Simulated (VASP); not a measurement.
# ScB12 (Fm-3m) in VASP: single point with PBE

Aim: the single point of ScB12 with PBE.

Program: VASP 6.6.1. These are calculated values, not measurements. Logs are shortened: lines on timing, memory, paths and dates and some standing lists are left out, and cuts for length are marked.

### Step 1. Starting point

Symmetry: Fm-3m, No. 225, cubic system. The conventional cell has a = 7.404 Å, b = 7.404 Å, c = 7.404 Å, α = 90.00°, β = 90.00°, γ = 90.00°. Sc (site symmetry m-3m) has 24 B at 2.75 Å as nearest neighbours. Around B (site symmetry mm2) lie 5 B at 1.69 to 1.77 Å.

The cell comes from a database or a generator and needn't be the stable form of this composition.

### Step 2. Single point, PBE

File INCAR:

```
PREC = Accurate ; ENCUT = 520
EDIFF = 1E-6 ; ISMEAR = 0
SIGMA = 0.1 ; LREAL = F
LASPH = T ; NELM = 100
ALGO = Fast ; ISIF = 2
LWAVE = F ; LCHARG = F
GGA = PE ; NBANDS = 36
```

File KPOINTS:

```
regular mesh
0
Gamma
  4 4 4
```

File POSCAR:

```
ScB12
1.0
    0.0000000000      3.7020560000      3.7020560000
    3.7020560000      0.0000000000      3.7020560000
    3.7020560000      3.7020560000      0.0000000000
Sc B
1 12
Direct
    0.0000000000      0.0000000000      0.0000000000
    0.8386350000      0.1613650000      0.5000000000
    0.1613650000      0.8386350000      0.5000000000
    0.5000000000      0.8386350000      0.1613650000
    0.1613650000      0.5000000000      0.5000000000
    0.5000000000      0.5000000000      0.8386350000
    0.5000000000      0.5000000000      0.1613650000
    0.5000000000      0.8386350000      0.5000000000
    0.1613650000      0.5000000000      0.8386350000
    0.8386350000      0.5000000000      0.5000000000
    0.5000000000      0.1613650000      0.5000000000
    0.8386350000      0.5000000000      0.1613650000
    0.5000000000      0.1613650000      0.8386350000
```

Potentials or basis: VASP PAW PBE potentials, release 64 (Sc_sv, B).

On the command line:

```bash
$ cat potpaw_PBE.64/Sc_sv/POTCAR potpaw_PBE.64/B/POTCAR > POTCAR
$ mpirun -np 1 vasp_std > vasp.out
```

OUTCAR:

```text
PREC = Accurate
   ENCUT = 520
   EDIFF = 1E-6
   ISMEAR = 0
   LREAL = F
   LASPH = T
   NELM = 100
   ISIF = 2
   GGA = PE

 ion  position               nearest neighbor table
   1  0.000  0.000  0.000-   2 2.75   3 2.75   4 2.75   9 2.75  12 2.75  13 2.75   2 2.75   3 2.75
                             5 2.75   8 2.75  10 2.75  11 2.75   5 2.75   6 2.75   7 2.75   9 2.75
   2  0.839  0.161  0.500-   3 1.69  10 1.77  11 1.77  12 1.77  13 1.77   1 2.75   1 2.75
   3  0.161  0.839  0.500-   2 1.69   4 1.77   5 1.77   8 1.77   9 1.77   1 2.75   1 2.75
   4  0.500  0.839  0.161-  13 1.69   7 1.77   8 1.77  12 1.77   3 1.77   1 2.75   1 2.75
   5  0.161  0.500  0.500-  10 1.69   7 1.77   9 1.77   3 1.77  11 1.77   1 2.75   1 2.75
   6  0.500  0.500  0.839-   7 1.69   8 1.77   9 1.77  10 1.77  13 1.77   1 2.75   1 2.75
   7  0.500  0.500  0.161-   6 1.69   5 1.77   4 1.77  11 1.77  12 1.77   1 2.75   1 2.75
   8  0.500  0.839  0.500-  11 1.69   4 1.77   6 1.77  10 1.77   3 1.77   1 2.75   1 2.75
   9  0.161  0.500  0.839-  12 1.69   5 1.77   6 1.77   3 1.77  13 1.77   1 2.75   1 2.75
  10  0.839  0.500  0.500-   5 1.69   2 1.77   6 1.77   8 1.77  12 1.77   1 2.75   1 2.75
  11  0.500  0.161  0.500-   8 1.69   5 1.77   7 1.77   2 1.77  13 1.77   1 2.75   1 2.75
  12  0.839  0.500  0.161-   9 1.69   4 1.77   7 1.77   2 1.77  10 1.77   1 2.75   1 2.75
  13  0.500  0.161  0.839-   4 1.69   2 1.77   6 1.77   9 1.77  11 1.77   1 2.75   1 2.75

  LATTYP: Found a face centered cubic cell.
 ALAT       =     7.4041120000

  Lattice vectors:

 A1 = (   0.0000000000,   3.7020560000,   3.7020560000)
 A2 = (   3.7020560000,   0.0000000000,   3.7020560000)
 A3 = (   3.7020560000,   3.7020560000,   0.0000000000)

Analysis of symmetry for initial positions (statically):
=====================================================================
 Subroutine PRICEL returns:
 Original cell was already a primitive cell.

 Routine SETGRP: Setting up the symmetry group for a
 face centered cubic supercell.

 Subroutine GETGRP returns: Found 48 space group operations
 (whereof 48 operations were pure point group operations)
 out of a pool of 48 trial point group operations.

The static configuration has the point symmetry O_h .

Analysis of symmetry for dynamics (positions and initial velocities):
=====================================================================
 Subroutine PRICEL returns:
 Original cell was already a primitive cell.

 Routine SETGRP: Setting up the symmetry group for a
[... 126 lines left out ...]
   ISMEAR =     0;   SIGMA  =   0.10  broadening in eV -4-tet -1-fermi 0-gaus
   EFERMI_NEDOS =   21; number of points for ismear=-14 and -15
   IALGO  =     68    algorithm
   IMIX   =      4    mixing-type and parameters
     AMIX     =   0.40;   BMIX     =  1.00
     AMIX_MAG =   1.60;   BMIX_MAG =  1.00
  volume/ion in A,a.u.               =       7.81        52.68
  Fermi-wavevector in a.u.,A,eV,Ry     =   1.266644  2.393610 21.829000  1.604386
  Thomas-Fermi vector in A             =   2.399834
   LORBIT       =      0    0 simple, 1 ext, 2 COOP (PROOUT), +10 PAW based schemes
   GGA     = PE    functional components
   LHFCALC =     F    Hartree Fock is set to
   AEXX    =    0.0000 exact exchange contribution
   IVDW    =     0    specifies the selected vdW correction
   LEPSILON=     F    determine dielectric tensor
   LRPA    =     F    only Hartree local field effects (RPA)
 non-spin polarized calculation
 RMM-DIIS sequential band-by-band and
 Gauss-broadening in eV      SIGMA  =   0.10
  energy-cutoff  :      520.00
  volume of cell :      101.47
 maximum number of plane-waves:      2764
 NGX is ok and might be reduce to    40
   NGX = 19   NGY = 19   NGZ = 19

 number of electron      47.0000003 magnetization

 Free energy of the ion-electron system (eV)
  ---------------------------------------------------
  ext. energy  EPLUGINS =         0.00000000
  ---------------------------------------------------
  free energy    TOTEN  =       -89.29940638 eV

  energy without entropy =      -89.26449755  energy(sigma->0) =      -89.28195197

 E-fermi :   6.3146     XC(G=0): -11.7622

 val. band max:        6.2908161962   @ k =   0.5000   0.2500   0.0000
 cond. band min:       6.3737325736   @ k =   0.5000   0.2500   0.0000
 fundamental gap:      0.0829163774
 Fermi energy:         6.3146141053

 k-point     1 :       0.0000    0.0000    0.0000
  band No.  band energies     occupation
      1     -43.5430      2.00000
      2     -22.1804      2.00000
      3     -22.1804      2.00000
      4     -22.1804      2.00000
      5      -8.8467      2.00000
      6      -3.6240      2.00000
[... 293 lines left out ...]
     34      12.8923      0.00000
     35      13.2928      0.00000
 [bands above 35 left out]

------------------------ aborting loop because EDIFF is reached ----------------------------------------

  FORCE on cell =-STRESS in cart. coord.  units (eV):
  Direction    XX          YY          ZZ          XY          YZ          ZX
  --------------------------------------------------------------------------------------
  -------------------------------------------------------------------------------------
  Total        0.4487066      0.4487066      0.4487066      0.0000000      0.0000000      0.0000000
  in kB        7.0845794      7.0845794      7.0845794      0.0000000      0.0000000      0.0000000
  external PRESSURE =       7.0845794 kB  Pullay stress =       0.0000000 kB

 VOLUME and BASIS-vectors are now :
 -----------------------------------------------------------------------------
  energy-cutoff  :      520.00
  volume of cell :      101.47
      direct lattice vectors                 reciprocal lattice vectors
     0.000000000  3.702056000  3.702056000    -0.135060086  0.135060086  0.135060086
     3.702056000  0.000000000  3.702056000     0.135060086 -0.135060086  0.135060086
     3.702056000  3.702056000  0.000000000     0.135060086  0.135060086 -0.135060086

 POSITION                                       TOTAL-FORCE (eV/Angst)
 -----------------------------------------------------------------------------------
      0.00000      0.00000      0.00000         0.000000      0.000000     -0.000000
      2.44841      4.95570      3.70206         0.041763     -0.041763     -0.000000
      4.95570      2.44841      3.70206        -0.041763      0.041763     -0.000000
      3.70206      2.44841      4.95570         0.000000      0.041763     -0.041763
      3.70206      2.44841      2.44841         0.000000      0.041763      0.041763
      4.95570      4.95570      3.70206        -0.041763     -0.041763     -0.000000
      2.44841      2.44841      3.70206         0.041763      0.041763     -0.000000
      4.95570      3.70206      4.95570        -0.041763      0.000000     -0.041763
      4.95570      3.70206      2.44841        -0.041763      0.000000      0.041763
      3.70206      4.95570      4.95570         0.000000     -0.041763     -0.041763
      2.44841      3.70206      2.44841         0.041763      0.000000      0.041763
      2.44841      3.70206      4.95570         0.041763      0.000000     -0.041763
      3.70206      4.95570      2.44841         0.000000     -0.041763      0.041763
 -----------------------------------------------------------------------------------
    total drift:                                0.000000     -0.000000      0.000000

  FREE ENERGIE OF THE ION-ELECTRON SYSTEM (eV)
  ---------------------------------------------------
  free  energy   TOTEN  =       -89.2994063780 eV

  energy  without entropy=      -89.2644975537  energy(sigma->0) =      -89.28195197
```

Run time: 40 s. Hardware: 1 thread of AMD EPYC 9R14 (Zen 4), shared host; peak memory 0.2 GiB.

What came out:

```yaml
Free_energy: -89.2994 eV
Pressure: 0.7 GPa
Largest_force: 0.059 eV/Å
Band_gap_on_the_k_mesh: none (metal or under the smearing width)
```

Forces on the atoms (eV/Å):
```
Sc   0.000  0.000  0.000
B    0.042 -0.042  0.000
B   -0.042  0.042  0.000
B    0.000  0.042 -0.042
B    0.000  0.042  0.042
B   -0.042 -0.042  0.000
B    0.042  0.042  0.000
B   -0.042  0.000 -0.042
B   -0.042  0.000  0.042
B    0.000 -0.042 -0.042
B    0.042  0.000  0.042
B    0.042  0.000 -0.042
B    0.000 -0.042  0.042
```

Caveat: the k mesh is coarse (spacing up to 0.37 Å⁻¹), so the values aren't converged.
